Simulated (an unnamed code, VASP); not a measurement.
# BP: VASP beside the unnamed code, part 2 of 2

One calculation is typed for both programs; each brings its own data sets. How far apart do they land? The structure shown comes from an earlier run, which isn't shown and may have moved the atoms alone.

VASP 6.6.1 and the unnamed code.

So far: Set-up; the unnamed code: elastic constants, PBE.

### Step 3. VASP: elastic constants, PBE

Level of this step: PBE; plane waves and PAW (B, P) (VASP).

The same cell, functional and mesh now go to VASP, with its own data sets.

Lines of VASP's logs that name or quote its potential files are left out.

Input file INCAR:

```
SYSTEM = BP
PREC = Accurate
ENCUT = 500
EDIFF = 1E-08
NELM = 120
ISMEAR = 0
SIGMA = 0.01
LREAL = .FALSE.
ALGO = Normal
GGA = PE
NBANDS = 10
LORBIT = 11
LWAVE = .FALSE.
LCHARG = .FALSE.
ISIF = 3
IBRION = 6
NFREE = 2
POTIM = 0.015
NSW = 1
LASPH = .TRUE.
GGA_COMPAT = .FALSE.
EFERMI = MIDGAP
```

Input file POSCAR:

```
BP
1.0
    0.0000000000      2.2733637493      2.2733637493
    2.2733637493      0.0000000000      2.2733637493
    2.2733637493      2.2733637493      0.0000000000
B P
1 1
Direct
    0.0000000000      0.0000000000      0.0000000000
    0.2500000000      0.2500000000      0.2500000000
```

Input file KPOINTS:

```
Automatic mesh
0
Gamma
8 8 8
0 0 0
```

Potentials, in the order of the species: B and P (PBE family, release 64).

Started as:

```
$ mpirun -np 1 vasp_std
```

Numbers of over 12 decimals in the logs are rounded to 6 here.

The log of the run:

```text
[banner, memory and clock lines left out]
running    1 mpi-ranks, on    1 nodes
 distrk:  each k-point on    1 cores,    1 groups
 distr:  one band on    1 cores,    1 groups

 POSCAR found type information on POSCAR B P
 POSCAR found :  2 types and       2 ions
 LDA part: xc-table for (Slater+PW92), standard interpolation
 POSCAR, INCAR and KPOINTS ok, starting setup
 FFT: planning ... GRIDC
 FFT: planning ... GRID_SOFT
 FFT: planning ... GRID
 WAVECAR not read
 entering main loop
       N       E                     dE             d eps       ncg     rms          rms(c)
DAV:   1     0.955628426560E+01    0.95563E+01   -0.39536E+03   580   0.696E+02
DAV:   2    -0.130442183581E+02   -0.22601E+02   -0.21872E+02   828   0.111E+02
DAV:   3    -0.136222753775E+02   -0.57806E+00   -0.57663E+00   738   0.162E+01
DAV:   4    -0.136247143821E+02   -0.24390E-02   -0.24370E-02   700   0.111E+00
DAV:   5    -0.136247274045E+02   -0.13022E-04   -0.13022E-04   718   0.754E-02    0.715E+00
DAV:   6    -0.130250734415E+02    0.59965E+00   -0.14309E+00   648   0.555E+00    0.387E+00
DAV:   7    -0.129360472811E+02    0.89026E-01   -0.23491E-01   742   0.259E+00    0.131E+00
DAV:   8    -0.129281889840E+02    0.78583E-02   -0.28518E-02   662   0.996E-01    0.204E-01
DAV:   9    -0.129285013939E+02   -0.31241E-03   -0.66215E-04   652   0.187E-01    0.121E-01
DAV:  10    -0.129287024296E+02   -0.20104E-03   -0.29120E-04   692   0.111E-01    0.293E-02
DAV:  11    -0.129287118623E+02   -0.94327E-05   -0.10267E-05   760   0.228E-02    0.309E-02
DAV:  12    -0.129287128415E+02   -0.97925E-06   -0.38249E-06   678   0.107E-02    0.731E-03
DAV:  13    -0.129287128097E+02    0.31782E-07   -0.74710E-08   730   0.205E-03    0.439E-03
DAV:  14    -0.129287128833E+02   -0.73532E-07   -0.33809E-08   644   0.112E-03    0.386E-04
DAV:  15    -0.129287128595E+02    0.23734E-07   -0.20543E-09   340   0.325E-04    0.589E-04
DAV:  16    -0.129287128625E+02   -0.29742E-08   -0.56308E-10   322   0.127E-04
   1 F= -.12928713E+02 E0= -.12928713E+02  d E =0.000000E+00
[... from here on, the cycles between the ionic steps are left out ...]
   2 F= -.12923120E+02 E0= -.12923120E+02  d E =0.000000E+00
   3 F= -.12923110E+02 E0= -.12923110E+02  d E =0.000000E+00
   8 F= -.12925363E+02 E0= -.12925363E+02  d E =0.000000E+00
   9 F= -.12925363E+02 E0= -.12925363E+02  d E =0.000000E+00
  10 F= -.12925363E+02 E0= -.12925363E+02  d E =0.000000E+00
  11 F= -.12925363E+02 E0= -.12925363E+02  d E =0.000000E+00
  12 F= -.12925363E+02 E0= -.12925363E+02  d E =0.000000E+00
  13 F= -.12925363E+02 E0= -.12925363E+02  d E =0.000000E+00
  14 F= -.12926595E+02 E0= -.12926595E+02  d E =0.000000E+00
  15 F= -.12926595E+02 E0= -.12926595E+02  d E =0.000000E+00
  16 F= -.12926595E+02 E0= -.12926595E+02  d E =0.000000E+00
 Finite differences progress:
  Degree of freedom:   8/  8
  Displacement:        1/  2
  Total:              15/ 16
 bond charge predicted
       N       E                     dE             d eps       ncg     rms          rms(c)
DAV:   1    -0.129254627850E+02    0.11319E-02   -0.28606E-01  1902   0.299E+00    0.226E-01
DAV:   2    -0.129266133053E+02   -0.11505E-02   -0.12244E-02  2212   0.831E-01    0.122E-01
DAV:   3    -0.129265912266E+02    0.22079E-04   -0.14542E-04  2302   0.903E-02    0.284E-02
DAV:   4    -0.129265950697E+02   -0.38431E-05   -0.13819E-05  2336   0.292E-02    0.549E-03
DAV:   5    -0.129265946144E+02    0.45531E-06   -0.24529E-06  2236   0.976E-03    0.127E-03
DAV:   6    -0.129265946573E+02   -0.42893E-07   -0.21115E-07  2202   0.331E-03    0.527E-04
DAV:   7    -0.129265946630E+02   -0.57113E-08   -0.56437E-09  1376   0.623E-04
  17 F= -.12926595E+02 E0= -.12926595E+02  d E =0.000000E+00
 Finite differences progress:
  Degree of freedom:   8/  8
  Displacement:        2/  2
  Total:              16/ 16
```

From OUTCAR (step 3):

```text
ion  position               nearest neighbor table
   1  0.000  0.000  0.000-   2 1.97   2 1.97   2 1.97   2 1.97
   2  0.250  0.250  0.250-   1 1.97   1 1.97   1 1.97   1 1.97

  LATTYP: Found a face centered cubic cell.
 ALAT       =     4.5467274986

 Subroutine GETGRP returns: Found 24 space group operations
 (whereof 24 operations were pure point group operations)

The static configuration has the point symmetry T_d .

 Found     29 irreducible k-points:

   k-points           NKPTS =     29   k-points in BZ     NKDIM =     29   number of bands    NBANDS=     10

   dimension x,y,z NGX =    24 NGY =   24 NGZ =   24
   dimension x,y,z NGXF=    48 NGYF=   48 NGZF=   48

   ENCUT  =  500.0 eV  36.75 Ry    6.06 a.u.   5.86  5.86  5.86*2*pi/ulx,y,z

   NELECT =       8.0000    total number of electrons

 k-points in reciprocal lattice and weights: Automatic mesh
   0.00000000  0.00000000  0.00000000       0.002
   0.12500000  0.00000000  0.00000000       0.016
   0.25000000  0.00000000  0.00000000       0.016
   0.37500000  0.00000000  0.00000000       0.016
   0.50000000  0.00000000  0.00000000       0.008
   0.12500000  0.12500000  0.00000000       0.012
   0.25000000  0.12500000  0.00000000       0.047
   0.37500000  0.12500000  0.00000000       0.047
   0.50000000  0.12500000  0.00000000       0.047
[...]
-0.37500000  0.50000000  0.12500000       0.023
  -0.25000000  0.50000000  0.25000000       0.012

 average (electrostatic) potential at core
       1 -24.8726       2 -81.3443

 E-fermi :   8.0608

 k-point     1 :       0.0000    0.0000    0.0000
  band No.  band energies     occupation
      1      -8.0440      2.00000
      2       7.2499      2.00000
      3       7.3667      2.00000
      4       7.4814      2.00000
      5      10.6798      0.00000
      6      10.7561      0.00000
      7      10.8355      0.00000
      8      14.6516      0.00000
      9      18.8385      0.00000
    ...

 k-point     2 :       0.1250    0.0000    0.0000
  band No.  band energies     occupation
      1      -7.7640      2.00000
      2       5.4706      2.00000
      3       6.9018      2.00000
      4       7.0351      2.00000
      5      11.2858      0.00000
      6      11.2862      0.00000
      7      11.4047      0.00000
      8      15.4471      0.00000
      9      18.5605      0.00000
    ...

 k-point     3 :       0.2500    0.0000    0.0000
  band No.  band energies     occupation
      1      -6.9428      2.00000
      2       2.5075      2.00000
      3       6.2106      2.00000
      4       6.3320      2.00000
      5      11.3470      0.00000
      6      12.0613      0.00000
      7      12.1963      0.00000
      8      16.9206      0.00000
      9      18.2685      0.00000
    ...

  Total       -0.0024634      0.0011943      0.0011943      0.0000000      0.1051950      0.0000000
  in kB       -0.1679586      0.0814321      0.0814321      0.0000000      7.1724723      0.0000000
  external PRESSURE =      -0.0016981 kB  Pullay stress =       0.0000000 kB

  energy-cutoff  :      500.00
  volume of cell :       23.50
      direct lattice vectors                 reciprocal lattice vectors
     0.000000000  2.273363749  2.273363749    -0.219938406  0.219938406  0.219938406
     2.273363749  0.000000000  2.273363749     0.219938406 -0.219938406  0.219938406
     2.273363749  2.273363749  0.000000000     0.219938406  0.219938406 -0.219938406

 POSITION                                       TOTAL-FORCE (eV/Angst)
 -----------------------------------------------------------------------------------
      0.00000      0.00000      0.00000        -0.282403      0.000000      0.000000
      1.12168      1.13668      1.13668         0.282403     -0.000000     -0.000000
 -----------------------------------------------------------------------------------
    total drift:                                0.000013     -0.000000     -0.000000

  FREE ENERGIE OF THE ION-ELECTRON SYSTEM (eV)
  ---------------------------------------------------
  free  energy   TOTEN  =       -12.9265946630 eV

  energy  without entropy=      -12.9265946630  energy(sigma->0) =      -12.92659466

  SYMMETRIZED ELASTIC MODULI (kBar)
 Direction    XX          YY          ZZ          XY          YZ          ZX
 --------------------------------------------------------------------------------
 XX        3392.2342    730.3673    730.3673      0.0000      0.0000     -0.0000
 YY         730.3673   3392.2342    730.3673     -0.0000     -0.0000      0.0000
 ZZ         730.3673    730.3673   3392.2342      0.0000     -0.0000      0.0000
 XY           0.0000     -0.0000      0.0000   2031.1984      0.0000      0.0000
 YZ           0.0000     -0.0000     -0.0000      0.0000   2031.1984      0.0000
 ZX          -0.0000      0.0000      0.0000      0.0000      0.0000   2031.1984
 --------------------------------------------------------------------------------

 Eigenvectors and eigenvalues of the dynamical matrix
 ----------------------------------------------------

   1 f  =   23.961849 THz   150.556740 2PiTHz  799.281258 cm-1    99.098201 meV
             X         Y         Z           dx          dy          dz
      0.000000  0.000000  0.000000     0.000000    0.000000    0.860970
      1.136682  1.136682  1.136682     0.000000    0.000000   -0.508655

   2 f  =   23.961849 THz   150.556740 2PiTHz  799.281258 cm-1    99.098201 meV
             X         Y         Z           dx          dy          dz
      0.000000  0.000000  0.000000     0.000000   -0.860970    0.000000
      1.136682  1.136682  1.136682     0.000000    0.508655    0.000000

   3 f  =   23.961849 THz   150.556740 2PiTHz  799.281258 cm-1    99.098201 meV
             X         Y         Z           dx          dy          dz
      0.000000  0.000000  0.000000    -0.860970    0.000000    0.000000
      1.136682  1.136682  1.136682     0.508655    0.000000    0.000000

   4 f/i=    0.000019 THz     0.000117 2PiTHz    0.000623 cm-1     0.000077 meV
             X         Y         Z           dx          dy          dz
      0.000000  0.000000  0.000000     0.000000    0.508655    0.000000
      1.136682  1.136682  1.136682     0.000000    0.860970    0.000000

   5 f/i=    0.000019 THz     0.000117 2PiTHz    0.000623 cm-1     0.000077 meV
             X         Y         Z           dx          dy          dz
      0.000000  0.000000  0.000000    -0.508655    0.000000    0.000000
      1.136682  1.136682  1.136682    -0.860970    0.000000    0.000000

   6 f/i=    0.000019 THz     0.000117 2PiTHz    0.000623 cm-1     0.000077 meV
             X         Y         Z           dx          dy          dz
      0.000000  0.000000  0.000000     0.000000    0.000000   -0.508655
      1.136682  1.136682  1.136682     0.000000    0.000000   -0.860970

 ELASTIC MODULI CONTR FROM IONIC RELAXATION (kBar)
 Direction    XX          YY          ZZ          XY          YZ          ZX
 --------------------------------------------------------------------------------
 XX          -0.0000     -0.0000     -0.0000     -0.0000     -0.0000     -0.0000
 YY          -0.0000     -0.0000     -0.0000     -0.0000     -0.0000     -0.0000
 ZZ          -0.0000     -0.0000     -0.0000     -0.0000     -0.0000     -0.0000
 XY          -0.0000     -0.0000     -0.0000   -178.4304      0.0000      0.0000
 YZ          -0.0000     -0.0000     -0.0000      0.0000   -178.4304      0.0000
 ZX          -0.0000     -0.0000     -0.0000      0.0000      0.0000   -178.4304
 --------------------------------------------------------------------------------

 TOTAL ELASTIC MODULI (kBar)
 Direction    XX          YY          ZZ          XY          YZ          ZX
 --------------------------------------------------------------------------------
 XX        3392.2342    730.3673    730.3673      0.0000     -0.0000     -0.0000
 YY         730.3673   3392.2342    730.3673     -0.0000     -0.0000     -0.0000
 ZZ         730.3673    730.3673   3392.2342     -0.0000     -0.0000      0.0000
 XY           0.0000     -0.0000     -0.0000   1852.7680      0.0000      0.0000
 YZ          -0.0000     -0.0000     -0.0000      0.0000   1852.7680      0.0000
 ZX          -0.0000     -0.0000      0.0000      0.0000      0.0000   1852.7680
 --------------------------------------------------------------------------------

 total charge
# of ion       s       p       d       tot
------------------------------------------
    1        0.667   1.267   0.000   1.933
    2        0.993   1.574   0.000   2.566
--------------------------------------------------
tot          1.659   2.840   0.000   4.500

[... 3 further parts left out ...]
```

CONTCAR:

```
BP
   1.00000000000000
     0.0000000000000000    2.2733637493000001    2.2733637493000001
     2.2733637493000001    0.0000000000000000    2.2733637493000001
     2.2733637493000001    2.2733637493000001    0.0000000000000000
  B               P
     1     1
Direct
     0.0000000000000000    0.0000000000000000    0.0000000000000000
     0.2532990760947558    0.2467009239052443    0.2467009239052443
```

Levels, forces or a CONTCAR printed for this step are those of its last displaced cell, not of the structure at rest.

### Step 4. Comparison

Known differences besides the potentials themselves: fixed occupations in the unnamed code, narrow Gaussian smearing in VASP; the cutoff is 1034.03 eV in the unnamed code and 500 eV in VASP; VASP takes each elastic constant from one size of strain, the unnamed code from those that its log lists. Total energies have different zeros and are not compared.

Compared:

| quantity | unnamed code | VASP | difference |
| --- | --- | --- | --- |
| C11 (GPa) | 339.2 | 339.2 | +0.00 % |
| C22 (GPa) | 339.2 | 339.2 | +0.00 % |
| C33 (GPa) | 339.2 | 339.2 | +0.00 % |
| C12 (GPa) | 72.8 | 73.0 | -0.36 % |
| C13 (GPa) | 72.8 | 73.0 | -0.36 % |
| C23 (GPa) | 72.8 | 73.0 | -0.36 % |
| C44 (GPa) | 185.5 | 185.3 | +0.11 % |
| C55 (GPa) | 185.5 | 185.3 | +0.11 % |
| C66 (GPa) | 185.5 | 185.3 | +0.11 % |

### Step 5. Results

```
difference in C12 (elastic constants, PBE) : -0.36 %
```

What this shows: The difference in C12 is -0.36 % (elastic constants, PBE), within the 5 % picked in this series as the mark of a large difference. How closely two codes agree says nothing of how well the functional describes the real material.

[Lines on the potential files, build, host, timing and source positions are cut from VASP's logs without a mark.]

[Logs are printed without paths, hosts, clocks, repeated set-up lines and the standing remarks that a program may print on its own settings, such as how far it seeks lower states.]

[Hosts, paths, dates, database ids (printed as entryN), source tags and the programs' standing remarks are cut or masked in the printed files.]

[VASP runs that did not converge can be left out without a line of their own.]
